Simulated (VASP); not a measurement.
Write the native input for VASP 6.6.1 that does the following.

```
Task                   : single point
Functional             : PBEsol
Potentials or basis    : VASP PAW PBE potentials, release 64 (K_sv, Ba_sv)
Cutoff                 : 520 eV
k mesh                 : 4 × 4 × 4
Occupations            : gaussian, width 0.02 eV
Spin                   : no spin polarisation
Dipole correction      : no
Further INCAR settings : ALGO = Normal; EDIFF = 1e-07; NBANDS = 26
```

The structure of K3Ba lies in POSCAR:

```
K3Ba
1.0
    7.2774955511      0.0000000000      0.0000000000
    3.6387477756      6.3024960232      0.0000000000
    3.6387477756      2.1008320077      5.9420502352
K Ba
3 1
Direct
    0.2500000000      0.2500000000      0.2500000000
    0.7500000000      0.7500000000      0.7500000000
    0.5000000000      0.5000000000      0.5000000000
    0.0000000000      0.0000000000      0.0000000000
```

These files were run (other wordings do the same):

INCAR

```
PREC = Accurate
ENCUT = 520
EDIFF = 1E-7
ISMEAR = 0
SIGMA = 0.02
LREAL = False
LASPH = True
NELM = 80
ALGO = Normal
ISIF = 2
LWAVE = False
LCHARG = False
GGA = PS
NBANDS = 26
```

KPOINTS

```
regular mesh
0
Gamma
  4 4 4
```

Potentials or basis: VASP PAW PBE potentials, release 64 (K_sv, Ba_sv).

The run is started by

```bash
$ cat potpaw_PBE.64/K_sv/POTCAR potpaw_PBE.64/Ba_sv/POTCAR > POTCAR
$ mpirun -np 1 vasp_std > vasp.out
```

It gave:

| Quantity | Value |
| --- | --- |
| Pressure | 0.0 GPa |
| Band gap on the k mesh | zero (an odd number of electrons rules out a gap without spin polarisation) |

Caveat: the PAW data sets were made with another functional, which shifts forces and pressure a little; spin-orbit coupling is left out, which moves the levels of the heavy elements.

Run time: 64 s on 1 thread of AMD EPYC 7R13 Processor (Zen 3) (shared host), peak memory 0.36 GiB.
